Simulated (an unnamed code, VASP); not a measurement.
# ZrO2: VASP beside the unnamed code, part 2 of 3

One calculation is typed for both programs; each brings its own data sets. How far apart do they land? The cell is taken from a series of runs on this material, whose earlier steps may have relaxed, scaled, displaced or heated it; both programs get it as it stands.

VASP 6.6.1 and the unnamed code.

So far: Starting point; the unnamed code: zone-centre phonons, LDA.

## Step 3: VASP: zone-centre phonons, LDA

Level of this step: LDA; plane waves and PAW (O, Zr_sv) (VASP).

The same cell, functional (in two slightly different forms) and mesh now go to VASP, with its own data sets.

Lines of VASP's logs that name or quote its potential files are left out.

Contents of INCAR:

```
SYSTEM = ZrO2
PREC = Accurate
ENCUT = 600
EDIFF = 1E-08
NELM = 120
ISMEAR = 0
SIGMA = 0.01
LREAL = .FALSE.
ALGO = Normal
GGA = CA
NBANDS = 30
LASPH = .TRUE.
LORBIT = 11
LWAVE = .FALSE.
LCHARG = .FALSE.
ISIF = 2
IBRION = 8
LEPSILON = .TRUE.
GGA_COMPAT = .FALSE.
EFERMI = MIDGAP
KPAR = 2
```

Contents of POSCAR:

```
ZrO2
1.0
    3.4518128257      0.0000000000      0.0000000000
    0.0000000000      3.4518128257      0.0000000000
    0.0000000000      0.0000000000      4.8881066862
O Zr
4 2
Direct
    0.0000000000      0.5000000000      0.2367105993
    0.0000000000      0.5000000000      0.7367105993
    0.5000000000      0.0000000000      0.2632894007
    0.5000000000      0.0000000000      0.7632894007
    0.0000000000      0.0000000000      0.0000000000
    0.5000000000      0.5000000000      0.5000000000
```

Contents of KPOINTS:

```
Automatic mesh
0
Gamma
8 8 6
0 0 0
```

Potentials, in the order of the species: O and Zr_sv (LDA family, release 64).

Run with:

```bash
$ mpirun -np 2 vasp_std
```

Log:

```text
[banner, memory and clock lines left out]
running    2 mpi-ranks, on    1 nodes
 distrk:  each k-point on    1 cores,    2 groups
 distr:  one band on    1 cores,    1 groups

 POSCAR found type information on POSCAR O Zr
 POSCAR found :  2 types and       6 ions
 LDA part: xc-table for (Slater(with rela. corr.)+CA(PZ))
 , standard interpolation
 POSCAR, INCAR and KPOINTS ok, starting setup
 FFT: planning ... GRIDC
 FFT: planning ... GRID_SOFT
 FFT: planning ... GRID
 WAVECAR not read
 entering main loop
       N       E                     dE             d eps       ncg     rms          rms(c)
DAV:   1     0.485490594817E+03    0.48549E+03   -0.30538E+04  3600   0.187E+03
DAV:   2    -0.418878060661E+02   -0.52738E+03   -0.50834E+03  4610   0.475E+02
DAV:   3    -0.727143190961E+02   -0.30827E+02   -0.30667E+02  5330   0.111E+02
DAV:   4    -0.741892863168E+02   -0.14750E+01   -0.14734E+01  5196   0.194E+01
DAV:   5    -0.742147994644E+02   -0.25513E-01   -0.25512E-01  4750   0.250E+00    0.458E+01
DAV:   6    -0.623271576652E+02    0.11888E+02   -0.58607E+01  4112   0.505E+01    0.204E+01
DAV:   7    -0.623461932364E+02   -0.19036E-01   -0.37593E+00  5084   0.112E+01    0.108E+01
DAV:   8    -0.622871265418E+02    0.59067E-01   -0.36153E-01  4308   0.442E+00    0.861E-01
DAV:   9    -0.622777540735E+02    0.93725E-02   -0.92038E-02  4536   0.167E+00    0.439E-01
DAV:  10    -0.622769811037E+02    0.77297E-03   -0.15320E-02  4090   0.977E-01    0.280E-01
DAV:  11    -0.622769126653E+02    0.68438E-04   -0.16228E-03  4294   0.322E-01    0.980E-02
DAV:  12    -0.622768814206E+02    0.31245E-04   -0.15494E-04  4322   0.898E-02    0.213E-02
DAV:  13    -0.622768822888E+02   -0.86815E-06   -0.14653E-05  4926   0.266E-02    0.114E-02
DAV:  14    -0.622768822280E+02    0.60732E-07   -0.43597E-07  4446   0.432E-03    0.118E-03
DAV:  15    -0.622768822263E+02    0.17317E-08   -0.56544E-08  4828   0.139E-03
   1 F= -.62276882E+02 E0= -.62276882E+02  d E =0.000000E+00
 Linear response reoptimize wavefunctions to high precision
DAV:   1    -0.622768822263E+02    0.20918E-10   -0.37867E-09  2860   0.501E-04
DAV:   2    -0.622768822263E+02   -0.24556E-10   -0.51608E-10  2586   0.158E-04
 Linear response G [H, r] |phi>, progress :
  Direction:   1
       N       E                     dE             d eps       ncg     rms
RMM:   1    -0.189157005833E+03   -0.18916E+03    0.13903E+03  8013   0.193E+02
RMM:   2    -0.185746201952E+03    0.34108E+01   -0.63602E+01  6704   0.385E+01
RMM:   3    -0.188969305947E+03   -0.32231E+01   -0.18981E+01  8224   0.130E+01
RMM:   4    -0.189386147515E+03   -0.41684E+00   -0.24390E+00  8553   0.492E+00
RMM:   5    -0.189464953649E+03   -0.78806E-01   -0.40492E-01  8758   0.177E+00
RMM:   6    -0.189477093522E+03   -0.12140E-01   -0.71770E-02  8821   0.700E-01
RMM:   7    -0.189479084161E+03   -0.19906E-02   -0.17313E-02  8753   0.292E-01
RMM:   8    -0.189479429371E+03   -0.34521E-03   -0.42063E-03  9006   0.138E-01
RMM:   9    -0.189479526902E+03   -0.97531E-04   -0.51098E-03  9003   0.722E-02
RMM:  10    -0.189479555241E+03   -0.28339E-04   -0.22638E-03  9039   0.414E-02
RMM:  11    -0.189479566576E+03   -0.11335E-04   -0.12957E-03  8991   0.256E-02
RMM:  12    -0.189479570301E+03   -0.37244E-05   -0.82655E-04  8884   0.173E-02
RMM:  13    -0.189479572664E+03   -0.23630E-05   -0.37995E-04  8764   0.129E-02
RMM:  14    -0.189479572874E+03   -0.21041E-06   -0.41193E-04  8600   0.104E-02
RMM:  15    -0.189479574019E+03   -0.11447E-05   -0.31002E-04  8371   0.910E-03
RMM:  16    -0.189479573898E+03    0.12078E-06   -0.26204E-04  8193   0.834E-03
RMM:  17    -0.189479574448E+03   -0.55000E-06   -0.20710E-04  7943   0.792E-03
RMM:  18    -0.189479574600E+03   -0.15169E-06   -0.21808E-04  7814   0.768E-03
RMM:  19    -0.189479574277E+03    0.32237E-06   -0.20513E-04  7671   0.755E-03
RMM:  20    -0.189479574264E+03    0.13119E-07   -0.10381E-04  7560   0.746E-03
 Linear response G [H, r] |phi>, progress :
  Direction:   2
       N       E                     dE             d eps       ncg     rms
RMM:   1    -0.178716251082E+03   -0.17872E+03    0.15394E+03  7945   0.194E+02
RMM:   2    -0.179342518852E+03   -0.62627E+00   -0.65564E+01  6714   0.374E+01
RMM:   3    -0.182248630120E+03   -0.29061E+01   -0.16322E+01  7772   0.117E+01
RMM:   4    -0.182573554471E+03   -0.32492E+00   -0.22253E+00  8364   0.453E+00
RMM:   5    -0.182637887005E+03   -0.64333E-01   -0.38760E-01  8477   0.163E+00
RMM:   6    -0.182646553364E+03   -0.86664E-02    0.90696E-03  8570   0.658E-01
RMM:   7    -0.182648331154E+03   -0.17778E-02    0.50283E-02  8432   0.280E-01
RMM:   8    -0.182649099950E+03   -0.76880E-03    0.59238E-02  8564   0.134E-01
RMM:   9    -0.182649455818E+03   -0.35587E-03    0.39485E-02  8483   0.707E-02
RMM:  10    -0.182649560799E+03   -0.10498E-03    0.23052E-02  8362   0.409E-02
RMM:  11    -0.182649711780E+03   -0.15098E-03    0.16789E-02  8355   0.259E-02
[...]
RMM:   9    -0.365200196210E+00   -0.63068E-05   -0.47845E-06 19421   0.256E-03    0.420E-04
RMM:  10    -0.365201961487E+00   -0.17653E-05   -0.43204E-06 18904   0.128E-03    0.298E-04
RMM:  11    -0.365199672281E+00    0.22892E-05   -0.88773E-07 18394   0.829E-04    0.744E-05
RMM:  12    -0.365199713678E+00   -0.41397E-07   -0.14845E-06 19718   0.503E-04    0.660E-05
[...]
RMM:   8    -0.373291538965E+00    0.10116E-04    0.62800E-07 12112   0.124E-02    0.261E-03
RMM:   9    -0.373290034682E+00    0.15043E-05   -0.73495E-06 14044   0.449E-03    0.954E-04
RMM:  10    -0.373287730230E+00    0.23045E-05   -0.30054E-06 14358   0.249E-03    0.268E-04
RMM:  11    -0.373287111193E+00    0.61904E-06   -0.34482E-06 15036   0.127E-03    0.218E-04
RMM:  12    -0.373287171727E+00   -0.60533E-07   -0.16254E-06 14590   0.736E-04    0.755E-05
RMM:  13    -0.373287293446E+00   -0.12172E-06   -0.18765E-06 15052   0.471E-04    0.447E-05
RMM:  14    -0.373287304227E+00   -0.10781E-07   -0.10365E-06 15019   0.338E-04    0.191E-05
[...]
RMM:  21    -0.373287345649E+00   -0.19384E-09   -0.78946E-07 14040   0.178E-04    0.887E-07
RMM:  22    -0.373287347063E+00   -0.14137E-08   -0.79563E-07 13189   0.177E-04    0.392E-07
RMM:  23    -0.373287347268E+00   -0.20506E-09   -0.78077E-07 11623   0.176E-04    0.270E-07
RMM:  24    -0.373287347399E+00   -0.13115E-09   -0.77328E-07 11089   0.175E-04    0.262E-07
RMM:  25    -0.373287346992E+00    0.40732E-09   -0.81177E-07 10538   0.175E-04    0.319E-07
RMM:  26    -0.373287347028E+00   -0.36434E-10   -0.77874E-07 10361   0.175E-04    0.260E-07
RMM:  27    -0.373287346391E+00    0.63785E-09   -0.77974E-07 10464   0.175E-04    0.104E-07
RMM:  28    -0.373287346778E+00   -0.38753E-09   -0.79935E-07 10006   0.175E-04    0.443E-08
 first order change of Fermi-energy   0.18872E+00
 force on displaced ion       1 direction 3 :   0.000   0.000 -16.941
 Born effective charge ion    1 direction 3 :   0.000   0.000  -2.845
 Linear response progress:
  Degree of freedom:   4/  5
       N       E                     dE             d eps       ncg     rms          rms(c)
RMM:   1    -0.721234957419E+00   -0.72123E+00    0.20015E+00  9886   0.106E+01
RMM:   2    -0.674617365144E+00    0.46618E-01   -0.14539E-01 12168   0.201E+00    0.231E-01
RMM:   3    -0.677045873651E+00   -0.24285E-02   -0.35659E-02 15266   0.598E-01    0.951E-02
RMM:   4    -0.679006167898E+00   -0.19603E-02   -0.10410E-02 18539   0.255E-01    0.484E-02
RMM:   5    -0.679282189308E+00   -0.27602E-03   -0.65836E-04 18508   0.885E-02    0.197E-02
RMM:   6    -0.679221971216E+00    0.60218E-04   -0.16280E-04 19011   0.428E-02    0.152E-03
RMM:   7    -0.679214409238E+00    0.75620E-05   -0.41827E-05 19056   0.204E-02    0.207E-03
RMM:   8    -0.679213985173E+00    0.42407E-06   -0.19038E-05 19523   0.113E-02    0.859E-04
RMM:   9    -0.679220109843E+00   -0.61247E-05   -0.59163E-06 19606   0.679E-03    0.179E-04
RMM:  10    -0.679223355857E+00   -0.32460E-05   -0.42311E-06 20002   0.430E-03    0.194E-04
RMM:  11    -0.679222520585E+00    0.83527E-06   -0.29742E-06 19869   0.293E-03    0.291E-04
RMM:  12    -0.679221905054E+00    0.61553E-06   -0.24008E-06 19421   0.216E-03    0.301E-04
RMM:  13    -0.679222959105E+00   -0.10541E-05   -0.12713E-06 19469   0.165E-03    0.272E-04
RMM:  14    -0.679225721709E+00   -0.27626E-05   -0.12402E-06 19078   0.131E-03    0.223E-04
RMM:  15    -0.679227384024E+00   -0.16623E-05   -0.64124E-07 19685   0.104E-03    0.199E-04
RMM:  16    -0.679230679192E+00   -0.32952E-05   -0.60125E-07 17579   0.900E-04    0.127E-04
RMM:  17    -0.679232963086E+00   -0.22839E-05   -0.51075E-07 18048   0.752E-04    0.744E-05
RMM:  18    -0.679234145168E+00   -0.11821E-05   -0.39732E-07 18230   0.619E-04    0.500E-05
RMM:  19    -0.679234842333E+00   -0.69716E-06   -0.26739E-07 19220   0.520E-04    0.387E-05
RMM:  20    -0.679235906338E+00   -0.10640E-05   -0.21234E-07 17913   0.465E-04    0.163E-05
RMM:  21    -0.679236883356E+00   -0.97702E-06   -0.13801E-07 18189   0.418E-04    0.615E-06
RMM:  22    -0.679236666884E+00    0.21647E-06   -0.11315E-07 18967   0.360E-04    0.826E-06
RMM:  23    -0.679236675221E+00   -0.83376E-08   -0.83529E-08 19862   0.326E-04    0.125E-05
 first order change of Fermi-energy  -0.28583E-04
 force on displaced ion       5 direction 1 : -12.471   0.000   0.001
 Born effective charge ion    5 direction 1 :   5.772   0.000  -0.000
 Linear response progress:
  Degree of freedom:   5/  5
       N       E                     dE             d eps       ncg     rms          rms(c)
RMM:   1    -0.780329053720E+00   -0.78033E+00    0.21351E+00  8140   0.105E+01
RMM:   2    -0.734013236285E+00    0.46316E-01   -0.12963E-01  9409   0.200E+00    0.246E-01
RMM:   3    -0.736160080645E+00   -0.21468E-02   -0.41176E-02 11900   0.650E-01    0.126E-01
RMM:   4    -0.738168542463E+00   -0.20085E-02   -0.10715E-02 12373   0.316E-01    0.570E-02
RMM:   5    -0.738686059963E+00   -0.51752E-03   -0.11205E-03 14175   0.104E-01    0.389E-02
RMM:   6    -0.738890345372E+00   -0.20429E-03   -0.22791E-04 13543   0.513E-02    0.445E-03
RMM:   7    -0.738808754007E+00    0.81591E-04   -0.80385E-06 14182   0.232E-02    0.349E-03
RMM:   8    -0.738792957887E+00    0.15796E-04    0.52650E-05 14779   0.108E-02    0.176E-03
RMM:   9    -0.738790465112E+00    0.24928E-05    0.26825E-05 14906   0.528E-03    0.129E-03
RMM:  10    -0.738784419994E+00    0.60451E-05    0.16914E-05 14558   0.306E-03    0.294E-04
RMM:  11    -0.738787249856E+00   -0.28299E-05    0.16380E-05 14973   0.171E-03    0.168E-04
RMM:  12    -0.738785879717E+00    0.13701E-05    0.72352E-06 14708   0.108E-03    0.356E-05
RMM:  13    -0.738785306727E+00    0.57299E-06    0.10885E-05 15597   0.682E-04    0.259E-05
RMM:  14    -0.738785642845E+00   -0.33612E-06    0.65342E-06 14920   0.483E-04    0.285E-05
[...]
RMM:  27    -0.738785267729E+00    0.44238E-07    0.75868E-06 12918   0.193E-04    0.423E-07
RMM:  28    -0.738785355872E+00   -0.88144E-07    0.76010E-06 12646   0.192E-04    0.145E-07
RMM:  29    -0.738785243338E+00    0.11253E-06    0.80042E-06 11732   0.192E-04    0.345E-07
RMM:  30    -0.738785344121E+00   -0.10078E-06    0.76274E-06 11708   0.192E-04    0.149E-07
RMM:  31    -0.738785269743E+00    0.74378E-07    0.75797E-06 11573   0.192E-04    0.312E-07
RMM:  32    -0.738785342457E+00   -0.72714E-07    0.77527E-06 11557   0.192E-04    0.141E-07
RMM:  33    -0.738785280846E+00    0.61611E-07    0.76491E-06 11598   0.192E-04    0.263E-07
RMM:  34    -0.738785316850E+00   -0.36003E-07    0.80090E-06 11390   0.192E-04    0.991E-08
 first order change of Fermi-energy  -0.56067E-04
 force on displaced ion       5 direction 3 :   0.000   0.000 -32.761
 Born effective charge ion    5 direction 3 :   0.000   0.000   5.689
 Born effective charges drift removed
 Linear response finished
```

[end of part 2 of 3]

[Lines on the potential files, build, host, timing and source positions are cut from VASP's logs without a mark.]

[Logs are printed without paths, hosts, clocks, repeated set-up lines and the standing remarks that a program may print on its own settings, such as how far it seeks lower states.]

[Hosts, paths, dates, database ids (printed as entryN), source tags and the programs' standing remarks are cut or masked in the printed files.]

[VASP runs that did not converge can be left out without a line of their own.]
